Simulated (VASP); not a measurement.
# TiRe (Pm-3m) in VASP: a series of runs, part 2 of 2

VASP 6.6.1. Earlier steps stand in the parts before.

## 3. Single point, r2SCAN

This run uses another cell than the first one, of 13.92 Å³/atom.

The input, POSCAR:

```
TiRe
1.0
    3.0307056803      0.0000000000      0.0000000000
    0.0000000000      3.0307056803      0.0000000000
    0.0000000000      0.0000000000      3.0307056803
Ti Re
1 1
Direct
    0.5000000000      0.5000000000      0.5000000000
    0.0000000000      0.0000000000      0.0000000000
```

The input, INCAR.step1:

```
  ALGO = Normal
  EDIFF = 1E-4
  ENCUT = 520
  GGA = PE
  ISMEAR = -1
  LASPH = T
  LCHARG = F
  LREAL = F
  LWAVE = T
  NBANDS = 16
  NELM = 80
  PREC = Accurate
  SIGMA = 0.15
```

The input, INCAR.step2:

```
  ALGO = Normal
  EDIFF = 1E-7
  ENCUT = 520
  ISIF = 2
  ISMEAR = -1
  ISTART = 1
  LASPH = T
  LCHARG = F
  LMIXTAU = T
  LREAL = F
  LWAVE = F
  METAGGA = R2SCAN
  NBANDS = 16
  NELM = 80
  PREC = Accurate
  SIGMA = 0.15
```

The input, KPOINTS:

```
k-points
0
Gamma
  9 9 9
```

Potentials or basis: VASP PAW PBE potentials, release 64 (Ti_sv, Re).

Command:

```bash
cat potpaw_PBE.64/Ti_sv/POTCAR potpaw_PBE.64/Re/POTCAR > POTCAR
cp INCAR.step1 INCAR
mpirun -np 1 vasp_std > vasp.out
cp INCAR.step2 INCAR
mpirun -np 1 vasp_std > vasp.out
```

OUTCAR:

```text
EDIFF = 1E-7
   ENCUT = 520
   ISIF = 2
   ISMEAR = -1
   ISTART = 1
   LASPH = T
   LREAL = F
   METAGGA = R2SCAN
   NELM = 80
   PREC = Accurate

 ion  position               nearest neighbor table
   1  0.500  0.500  0.500-   2 2.62   2 2.62   2 2.62   2 2.62   2 2.62   2 2.62   2 2.62   2 2.62

   2  0.000  0.000  0.000-   1 2.62   1 2.62   1 2.62   1 2.62   1 2.62   1 2.62   1 2.62   1 2.62

  LATTYP: Found a simple cubic cell.
 ALAT       =     3.0307056803

  Lattice vectors:

[... 643 lines left out ...]
------------------------ aborting loop because EDIFF is reached ----------------------------------------

  FORCE on cell =-STRESS in cart. coord.  units (eV):
  Direction    XX          YY          ZZ          XY          YZ          ZX
  --------------------------------------------------------------------------------------
  -------------------------------------------------------------------------------------
  Total        3.6744848      3.6744848      3.6744848      0.0000000      0.0000000     -0.0000000
  in kB      211.4831406    211.4831406    211.4831406      0.0000000      0.0000000     -0.0000000
  external PRESSURE =     211.4831406 kB  Pullay stress =       0.0000000 kB

 VOLUME and BASIS-vectors are now :
 -----------------------------------------------------------------------------
  energy-cutoff  :      520.00
  volume of cell :       27.84
      direct lattice vectors                 reciprocal lattice vectors
     3.030705680  0.000000000  0.000000000     0.329956157  0.000000000  0.000000000
     0.000000000  3.030705680  0.000000000     0.000000000  0.329956157  0.000000000
     0.000000000  0.000000000  3.030705680     0.000000000  0.000000000  0.329956157

 POSITION                                       TOTAL-FORCE (eV/Angst)
 -----------------------------------------------------------------------------------
      1.51535      1.51535      1.51535         0.000000      0.000000      0.000000
      0.00000      0.00000      0.00000         0.000000      0.000000      0.000000
 -----------------------------------------------------------------------------------
    total drift:                                0.000000      0.000000     -0.000000

  FREE ENERGIE OF THE ION-ELECTRON SYSTEM (eV)
  ---------------------------------------------------
  free  energy   TOTEN  =       -66.2241418667 eV

  energy  without entropy=      -66.1238697344  energy(sigma->0) =      -66.17400580
```

Run time: 51 s. Hardware: 1 thread of Intel Xeon 8481C, shared host; peak memory 0.16 GiB.

What came out:

* Free energy: -66.2241 eV
* Pressure: 21.1 GPa
* Band gap on the k mesh: zero (an odd number of electrons rules out a gap without spin polarisation)

Caveat: the cell stands under pressure; the PAW data sets were made with another functional, which shifts forces and pressure a little; spin-orbit coupling is left out, which moves the levels of the heavy elements.

## 4. Single point, r2SCAN

This run uses another cell than the first one, of 13.15 Å³/atom.

The input, POSCAR:

```
TiRe
1.0
    2.9737201032      0.0000000000      0.0000000000
    0.0000000000      2.9737201032      0.0000000000
    0.0000000000      0.0000000000      2.9737201032
Ti Re
1 1
Direct
    0.5000000000      0.5000000000      0.5000000000
    0.0000000000      0.0000000000      0.0000000000
```

The input, INCAR.step1:

```
SYSTEM = TiRe
ALGO = Normal
EDIFF = 1E-4
ENCUT = 520
GGA = PE
ISMEAR = -1
LASPH = .True.
LCHARG = .False.
LREAL = .False.
LWAVE = .True.
NBANDS = 16
NELM = 60
PREC = Accurate
SIGMA = 0.15
```

The input, INCAR.step2:

```
SYSTEM = TiRe
ALGO = Normal
EDIFF = 1E-6
ENCUT = 520
ISIF = 2
ISMEAR = -1
ISTART = 1
LASPH = .True.
LCHARG = .False.
LMIXTAU = .True.
LREAL = .False.
LWAVE = .False.
METAGGA = R2SCAN
NBANDS = 16
NELM = 60
PREC = Accurate
SIGMA = 0.15
```

The input, KPOINTS:

```
k-points
0
Gamma
  9 9 9
  0 0 0
```

Command:

```bash
cat potpaw_PBE.64/Ti_sv/POTCAR potpaw_PBE.64/Re/POTCAR > POTCAR
cp INCAR.step1 INCAR
mpirun -np 1 vasp_std > vasp.out
cp INCAR.step2 INCAR
mpirun -np 1 vasp_std > vasp.out
```

Run time: 51 s. Hardware: 1 thread of Intel Xeon 6975P-C (Granite Rapids), shared host; peak memory 0.14 GiB.

The run converged. Its results:

```
Free energy            : -65.9252 eV
Pressure               : 41.7 GPa
Band gap on the k mesh : zero (an odd number of electrons rules out a gap without spin polarisation)
```

Levels at points of the mesh, in eV from the Fermi level:
```
           k point  band 7  band 8  band 9  band 10  band 11  band 12  band 13  band 14
(0.00, 0.00, 0.00)   -5.38   -0.15   -0.15    -0.15     3.58     3.58     5.82     5.82
```

Caveat: the cell stands under pressure; the PAW data sets were made with another functional, which shifts forces and pressure a little; spin-orbit coupling is left out, which moves the levels of the heavy elements.

## 5. Single point, r2SCAN

This run uses another cell than the first one, of 14.97 Å³/atom.

The input, POSCAR:

```
TiRe
1.0
    3.1051537338      0.0000000000      0.0000000000
    0.0000000000      3.1051537338      0.0000000000
    0.0000000000      0.0000000000      3.1051537338
Ti Re
1 1
Direct
    0.5000000000      0.5000000000      0.5000000000
    0.0000000000      0.0000000000      0.0000000000
```

The input, INCAR.step1:

```
PREC = Accurate
ENCUT = 520
ISMEAR = -1
SIGMA = 0.15
LREAL = F
LASPH = T
NELM = 60
NBANDS = 16
GGA = PE
ALGO = Normal
EDIFF = 1E-4
LWAVE = T
LCHARG = F
```

The input, INCAR.step2:

```
PREC = Accurate
ENCUT = 520
EDIFF = 1E-6
ISMEAR = -1
SIGMA = 0.15
LREAL = F
LASPH = T
NELM = 60
ALGO = Normal
ISIF = 2
LWAVE = F
LCHARG = F
METAGGA = R2SCAN
LMIXTAU = T
NBANDS = 16
ISTART = 1
```

The input, KPOINTS:

```
Automatic mesh
0
Gamma
  9 9 9
```

Command:

```bash
cat potpaw_PBE.64/Ti_sv/POTCAR potpaw_PBE.64/Re/POTCAR > POTCAR
cp INCAR.step1 INCAR
mpirun -np 1 vasp_std > vasp.out
cp INCAR.step2 INCAR
mpirun -np 1 vasp_std > vasp.out
```

It took 56 s on 1 thread of Intel Xeon 8481C, shared host; peak memory 0.15 GiB.

The run converged. Its results:

* Free energy: -66.3605 eV
* Pressure: 0.6 GPa
* Band gap on the k mesh: zero (an odd number of electrons rules out a gap without spin polarisation)

Levels at points of the mesh, in eV from the Fermi level:
```csv
k point,band 8,band 9,band 10,band 11,band 12,band 13
"(0.00, 0.00, 0.00)",-0.04,-0.04,-0.04,3.23,3.23,4.99
```

Caveat: the PAW data sets were made with another functional, which shifts forces and pressure a little; spin-orbit coupling is left out, which moves the levels of the heavy elements.

## 6. The runs side by side

```tsv
cell	gap on the mesh (eV)	pressure (GPa)
a = 3.001 Å, 2 atoms	none	31.4
a = 3.031 Å, 2 atoms	none	21.1
a = 2.974 Å, 2 atoms	none	41.7
a = 3.105 Å, 2 atoms	none	0.6
```

Alike in all rows: task single point; level r2SCAN; potentials or basis VASP PAW PBE potentials, release 64 (Ti_sv, Re); no spin polarisation; k mesh 9 × 9 × 9; cutoff (eV) 520; smearing fermi-dirac 0.15 eV.

Caveats: the PAW data sets were made with another functional, which shifts forces and pressure a little; spin-orbit coupling is left out, which moves the levels of the heavy elements; the cell stands under pressure (at least some runs).

Total energies depend on the potentials used, so only differences within one code and one set of settings carry meaning.
